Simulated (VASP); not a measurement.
# Ta2O5 (I4mm) in VASP: notebook

The runs below take Ta2O5 through single point, with PBEsol.

Program: VASP 6.6.1. These are calculated values, not measurements. Logs are shortened: lines on timing, memory, paths and dates and some standing lists are left out, and cuts for length are marked.

## (1) The cell of the first run

The structure is tetragonal, space group I4mm (No. 107). Conventional cell: a = 5.241 Å, b = 5.241 Å, c = 9.583 Å, α = 90.00°, β = 90.00°, γ = 90.00°. Within 2.4 Å of Ta (site symmetry 4mm) lie 5 O at 1.81 to 1.94 Å. Ta (site symmetry 4mm) has 5 O at 1.88 to 1.92 Å within 2.5 Å. O (site symmetry 4mm) has 2 Ta at 1.81 to 1.88 Å within 2.4 Å. O (site symmetry m) has 2 Ta at 1.92 to 1.94 Å within 2.5 Å.

## (2) Single point, PBEsol (atom 1 (Ta) moved +0.075 Å towards its neighbour atom 2 (Ta) at 3.769 Å)

The input, INCAR:

```
SYSTEM = Ta2O5
PREC = Accurate
ENCUT = 520
EDIFF = 1E-6
ISMEAR = 0
SIGMA = 0.05
LREAL = .FALSE.
LASPH = .TRUE.
NELM = 100
ALGO = Normal
ISIF = 2
LWAVE = .FALSE.
LCHARG = .FALSE.
GGA = PS
NBANDS = 35
```

The input, KPOINTS:

```
Automatic mesh
0
G
  8 8 8
  0 0 0
```

The input, POSCAR:

```
Ta2O5
1.0
   -2.6203667672      2.6203667672      4.7914434112
    2.6203667672     -2.6203667672      4.7914434112
    2.6203667672      2.6203667672     -4.7914434112
Ta O
2 5
Direct
    0.1888117230      0.1888117230      0.0000000000
    0.8033618254      0.8033618254      0.0000000000
    0.0000000000      0.0000000000      0.0000000000
    0.5000000000      0.0000000000      0.0000000000
    0.0000000000      0.5000000000      0.0000000000
    0.0000000000      0.0000000000      0.5000000000
    0.5000000000      0.5000000000      0.5000000000
```

Potentials or basis: VASP PAW PBE potentials, release 64 (Ta_pv, O).

Launch:

```console
> cat potpaw_PBE.64/Ta_pv/POTCAR potpaw_PBE.64/O/POTCAR > POTCAR
> mpirun -np 1 vasp_std > vasp.out
```

OUTCAR:

```text
SYSTEM = Ta2O5
   PREC = Accurate
   ENCUT = 520
   EDIFF = 1E-6
   ISMEAR = 0
   LREAL = .FALSE.
   LASPH = .TRUE.
   NELM = 100
   ISIF = 2
   GGA = PS

 ion  position               nearest neighbor table
   1  0.189  0.189  0.000-   3 1.81   4 1.94   5 1.94   7 1.94   6 1.94
   2  0.803  0.803  0.000-   3 1.88   4 1.92   5 1.92   6 1.92   7 1.92
   3  0.000  0.000  0.000-   1 1.81   2 1.88
   4  0.500  0.000  0.000-   2 1.92   1 1.94
   5  0.000  0.500  0.000-   2 1.92   1 1.94
   6  0.000  0.000  0.500-   2 1.92   1 1.94
   7  0.500  0.500  0.500-   2 1.92   1 1.94

  LATTYP: Found a body centered tetragonal cell.
 ALAT       =     5.2407335344
 C/A-ratio  =     1.8285392225

  Lattice vectors:

 A1 = (  -2.6203667672,   2.6203667672,   4.7914434112)
 A2 = (   2.6203667672,  -2.6203667672,   4.7914434112)
 A3 = (   2.6203667672,   2.6203667672,  -4.7914434112)

Analysis of symmetry for initial positions (statically):
=====================================================================
 Subroutine PRICEL returns:
 Original cell was already a primitive cell.

 Routine SETGRP: Setting up the symmetry group for a
 body centered tetragonal supercell.

 Subroutine GETGRP returns: Found  8 space group operations
 (whereof  8 operations were pure point group operations)
 out of a pool of 16 trial point group operations.

The static configuration has the point symmetry C_4v.

Analysis of symmetry for dynamics (positions and initial velocities):
=====================================================================
 Subroutine PRICEL returns:
 Original cell was already a primitive cell.

 Routine SETGRP: Setting up the symmetry group for a
 body centered tetragonal supercell.

 Subroutine GETGRP returns: Found  8 space group operations
 (whereof  8 operations were pure point group operations)
 out of a pool of 16 trial point group operations.

The dynamic configuration has the point symmetry C_4v.

 Subroutine INISYM returns: Found  8 space group operations
 (whereof  8 operations are pure point group operations),
 and found     1 'primitive' translations

----------------------------------------------------------------------------------------

                                     Primitive cell

  volume of cell :     131.5984

  direct lattice vectors                    reciprocal lattice vectors
[... 100 lines left out ...]
   NSW    =      0    number of steps for IOM
   IBRION =     -1    ionic relax: 0-MD 1-quasi-New 2-CG
   NFREE  =      0    steps in history (QN), initial steepest desc. (CG)
   ISIF   =      2    stress and relaxation
   ISYM   =      2    0-nonsym 1-usesym 2-fastsym
   POTIM  = 0.5000    time-step for ionic-motion
   TEBEG  =    0.0;   TEEND  =   0.0 temperature during run
   PSTRESS=    0.0 pullay stress
   NELECT =      52.0000    total number of electrons
   NUPDOWN=      -1.0000    fix difference up-down
   EMIN   =  10.00;   EMAX   =-10.00  energy-range for DOS
   EFERMI =   0.00;   METHOD = LEGACY
   ISMEAR =     0;   SIGMA  =   0.05  broadening in eV -4-tet -1-fermi 0-gaus
   EFERMI_NEDOS =   21; number of points for ismear=-14 and -15
   IALGO  =     38    algorithm
   IMIX   =      4    mixing-type and parameters
     AMIX     =   0.40;   BMIX     =  1.00
     AMIX_MAG =   1.60;   BMIX_MAG =  1.00
  volume/ion in A,a.u.               =      18.80       126.87
  Fermi-wavevector in a.u.,A,eV,Ry     =   1.201321  2.270168 19.635552  1.443172
  Thomas-Fermi vector in A             =   2.337133
   LORBIT       =      0    0 simple, 1 ext, 2 COOP (PROOUT), +10 PAW based schemes
   GGA     = PS    functional components
   LHFCALC =     F    Hartree Fock is set to
   AEXX    =    0.0000 exact exchange contribution
   IVDW    =     0    specifies the selected vdW correction
   LEPSILON=     F    determine dielectric tensor
   LRPA    =     F    only Hartree local field effects (RPA)
 non-spin polarized calculation
 Gauss-broadening in eV      SIGMA  =   0.05
  energy-cutoff  :      520.00
  volume of cell :      131.60
 maximum number of plane-waves:      3572
 NGX is ok and might be reduce to    48
   NGX = 23   NGY = 23   NGZ = 23

 number of electron      52.0000005 magnetization

 Free energy of the ion-electron system (eV)
  ---------------------------------------------------
  ext. energy  EPLUGINS =         0.00000000
  ---------------------------------------------------
  free energy    TOTEN  =       -69.95357542 eV

  energy without entropy =      -69.95357542  energy(sigma->0) =      -69.95357542

 E-fermi :   0.2154     XC(G=0):  -8.1912

 val. band max:       -0.0453874657   @ k =   0.0000   0.0000   0.0000
 cond. band min:       1.4266089051   @ k =   0.0000   0.0000   0.0000
 fundamental gap:      1.4719963707
 Fermi energy:         0.2153907620

 k-point     1 :       0.0000    0.0000    0.0000
  band No.  band energies     occupation
      1     -35.4982      2.00000
      2     -35.3210      2.00000
      3     -35.1214      2.00000
      4     -35.1214      2.00000
      5     -35.0148      2.00000
      6     -35.0148      2.00000
[... 901 lines left out ...]
     34       5.6282      0.00000
     35       6.2619      0.00000

 [... further k-points ...]

------------------------ aborting loop because EDIFF is reached ----------------------------------------

  FORCE on cell =-STRESS in cart. coord.  units (eV):
  Direction    XX          YY          ZZ          XY          YZ          ZX
  --------------------------------------------------------------------------------------
  -------------------------------------------------------------------------------------
  Total       -1.2578907     -1.2578907      4.8325162      0.0000000      0.0000000      0.0000000
  in kB      -15.3145052    -15.3145052     58.8346774      0.0000000      0.0000000      0.0000000
  external PRESSURE =       9.4018890 kB  Pullay stress =       0.0000000 kB

 VOLUME and BASIS-vectors are now :
 -----------------------------------------------------------------------------
  energy-cutoff  :      520.00
  volume of cell :      131.60
      direct lattice vectors                 reciprocal lattice vectors
    -2.620366767  2.620366767  4.791443411     0.000000000  0.190812983  0.104352688
     2.620366767 -2.620366767  4.791443411     0.190812983  0.000000000  0.104352688
     2.620366767  2.620366767 -4.791443411     0.190812983  0.190812983  0.000000000

 POSITION                                       TOTAL-FORCE (eV/Angst)
 -----------------------------------------------------------------------------------
      0.00000      0.00000      1.80936        -0.000000     -0.000000      3.538446
      0.00000      0.00000      7.69853         0.000000      0.000000     -1.059165
      0.00000      0.00000      0.00000        -0.000000     -0.000000     -1.595830
     -1.31018      1.31018      2.39572         0.175781     -0.175781     -0.220863
      1.31018     -1.31018      2.39572        -0.175781      0.175781     -0.220863
      1.31018      1.31018     -2.39572         0.175781      0.175781     -0.220863
      1.31018      1.31018      2.39572        -0.175781     -0.175781     -0.220863
 -----------------------------------------------------------------------------------
    total drift:                                0.000000      0.000000      0.000023

  FREE ENERGIE OF THE ION-ELECTRON SYSTEM (eV)
  ---------------------------------------------------
  free  energy   TOTEN  =       -69.9535754218 eV

  energy  without entropy=      -69.9535754218  energy(sigma->0) =      -69.95357542
```

OSZICAR:

```text
N       E                     dE             d eps       ncg     rms          rms(c)
DAV:   1     0.444548129992E+03    0.44455E+03   -0.27991E+04  4202   0.140E+03
DAV:   2    -0.529191420674E+02   -0.49747E+03   -0.48348E+03  5368   0.383E+02
DAV:   3    -0.839065441760E+02   -0.30987E+02   -0.30837E+02  4685   0.982E+01
DAV:   4    -0.843593607595E+02   -0.45282E+00   -0.45160E+00  5329   0.129E+01
DAV:   5    -0.843665444791E+02   -0.71837E-02   -0.71802E-02  4960   0.161E+00    0.527E+01
DAV:   6    -0.704933748573E+02    0.13873E+02   -0.65048E+01  4803   0.501E+01    0.194E+01
DAV:   7    -0.700924472299E+02    0.40093E+00   -0.39189E+00  4769   0.119E+01    0.138E+01
DAV:   8    -0.699603463377E+02    0.13210E+00   -0.54062E-01  5328   0.603E+00    0.307E+00
DAV:   9    -0.699471877106E+02    0.13159E-01   -0.41140E-02  4851   0.160E+00    0.573E-01
DAV:  10    -0.699516869403E+02   -0.44992E-02   -0.15370E-02  4396   0.745E-01    0.122E-01
DAV:  11    -0.699528183014E+02   -0.11314E-02   -0.10344E-03  5063   0.210E-01    0.645E-02
DAV:  12    -0.699534441315E+02   -0.62583E-03   -0.25711E-04  4535   0.853E-02    0.583E-02
DAV:  13    -0.699535657574E+02   -0.12163E-03   -0.16719E-04  4986   0.951E-02    0.121E-02
DAV:  14    -0.699535730399E+02   -0.72825E-05   -0.10407E-05  5148   0.218E-02    0.503E-03
DAV:  15    -0.699535754475E+02   -0.24075E-05   -0.23945E-06  4248   0.904E-03    0.221E-03
DAV:  16    -0.699535754218E+02    0.25686E-07   -0.13034E-07  3681   0.250E-03
   1 F= -.69953575E+02 E0= -.69953575E+02  d E =-.621398E-15
```

stdout:

```text
POSCAR found type information on POSCAR TaO
 POSCAR found :  2 types and       7 ions
 scaLAPACK will be used
 -----------------------------------------------------------------------------
|                                                                             |
|                                                                             |
|     You enforced a specific xc type in the INCAR file but a different       |
|     I HOPE YOU KNOW WHAT YOU ARE DOING!                                     |
|                                                                             |
 -----------------------------------------------------------------------------

 LDA part: xc-table for (Slater+PW92), standard interpolation
 POSCAR, INCAR and KPOINTS ok, starting setup
 FFT: planning ... GRIDC
 FFT: planning ... GRID_SOFT
 FFT: planning ... GRID
 WAVECAR not read
 entering main loop
```

Run time: 3 min. Hardware: 1 thread of Intel Xeon Platinum 8559C (Emerald Rapids), shared host; peak memory 0.44 GiB.

Results:

```yaml
Free_energy: -69.9536 eV
Pressure: 0.9 GPa
Largest_force: 3.538 eV/Å
Band_gap_on_the_k_mesh: 1.47 eV
```

Forces in eV/Å, atoms in the order of the input:
```
Ta   0.000  0.000  3.538
Ta   0.000  0.000 -1.059
O    0.000  0.000 -1.596
O    0.176 -0.176 -0.221
O   -0.176  0.176 -0.221
O    0.176  0.176 -0.221
O   -0.176 -0.176 -0.221
```

Levels at points of the mesh, in eV from the valence-band top:
```tsv
k point	band 22	band 23	band 24	band 25	band 26	band 27	band 28	band 29	band 30	band 31
(0.00, 0.00, 0.00)	-2.14	-1.46	-1.19	-1.19	0.00	1.47	1.88	1.88	2.70	3.86
(0.50, 0.00, 0.00)	-2.81	-2.74	-2.15	-0.83	-0.81	2.94	3.55	3.80	4.02	4.57
(0.50, 0.50, 0.00)	-2.44	-2.31	-2.27	-2.24	-2.18	1.91	3.95	4.03	4.36	4.66
(0.50, 0.50, 0.50)	-2.32	-1.51	-1.25	-1.25	0.00	1.61	3.90	3.90	4.79	4.97
```

Caveat: the cell differs from its parent crystal (atom 1 (Ta) moved +0.075 Å towards its neighbour atom 2 (Ta) at 3.769 Å); the stress differs along the axes, from -2 to 6 GPa; the PAW data sets were made with another functional, which shifts forces and pressure a little; spin-orbit coupling is left out, which moves the levels of the heavy elements.

## (3) Single point, PBEsol (atom 1 (Ta) moved -0.225 Å towards its neighbour atom 2 (Ta) at 3.769 Å)

The input, INCAR:

```
SYSTEM = Ta2O5
  PREC = Accurate
  ENCUT = 520
  EDIFF = 1E-6
  ISMEAR = 0
  SIGMA = 0.05
  LREAL = .False.
  LASPH = .True.
  NELM = 60
  ALGO = Normal
  ISIF = 2
  LWAVE = .False.
  LCHARG = .False.
  GGA = PS
  NBANDS = 35
```

The input, KPOINTS:

```
Automatic mesh
0
Gamma
  8 8 8
  0 0 0
```

POSCAR: that of step 2 with these lines changed.

```diff
@@ -8,3 +8,3 @@
 Direct
-    0.1888117230      0.1888117230      0.0000000000
+    0.2201175294      0.2201175294      0.0000000000
     0.8033618254      0.8033618254      0.0000000000
```

Potentials or basis: VASP PAW PBE potentials, release 64 (Ta_pv, O).

Launch:

```console
> cat potpaw_PBE.64/Ta_pv/POTCAR potpaw_PBE.64/O/POTCAR > POTCAR
> mpirun -np 1 vasp_std > vasp.out
```

Wall time 3 min (1 thread of Intel Xeon Platinum 8559C (Emerald Rapids), shared host); peak memory 0.44 GiB.

The run converged. Its results:

- Free energy: -69.3560 eV
- Pressure: 2.8 GPa
- Largest force: 5.337 eV/Å
- Band gap on the k mesh: 1.89 eV

Forces in eV/Å, atoms in the order of the input:
```
Ta   0.000  0.000 -5.337
Ta   0.000  0.000  2.514
O    0.000  0.000  1.243
O   -0.628  0.628  0.395
O    0.628 -0.628  0.395
O   -0.628 -0.628  0.395
O    0.628  0.628  0.395
```

Stress tensor (GPa, compression positive):
```
 8.68  0.00  0.00
 0.00  8.68  0.00
 0.00  0.00 -8.98
```

Levels at points of the mesh, in eV from the valence-band top:
| k point | band 24 | band 25 | band 26 | band 27 | band 28 | band 29 |
| --- | --- | --- | --- | --- | --- | --- |
| (0.00, 0.00, 0.00) | -1.14 | -1.14 | 0.00 | 1.89 | 2.13 | 2.24 |
| (0.50, 0.00, 0.00) | -1.79 | -0.87 | -0.84 | 2.95 | 3.60 | 3.89 |
| (0.50, 0.50, 0.00) | -2.19 | -1.95 | -1.78 | 2.31 | 3.18 | 3.67 |
| (0.50, 0.50, 0.50) | -1.16 | -1.16 | 0.00 | 1.95 | 3.55 | 3.55 |

Caveat: the cell differs from its parent crystal (atom 1 (Ta) moved -0.225 Å towards its neighbour atom 2 (Ta) at 3.769 Å); the stress differs along the axes, from -9 to 9 GPa; the PAW data sets were made with another functional, which shifts forces and pressure a little; spin-orbit coupling is left out, which moves the levels of the heavy elements. A k mesh can miss the band edges.
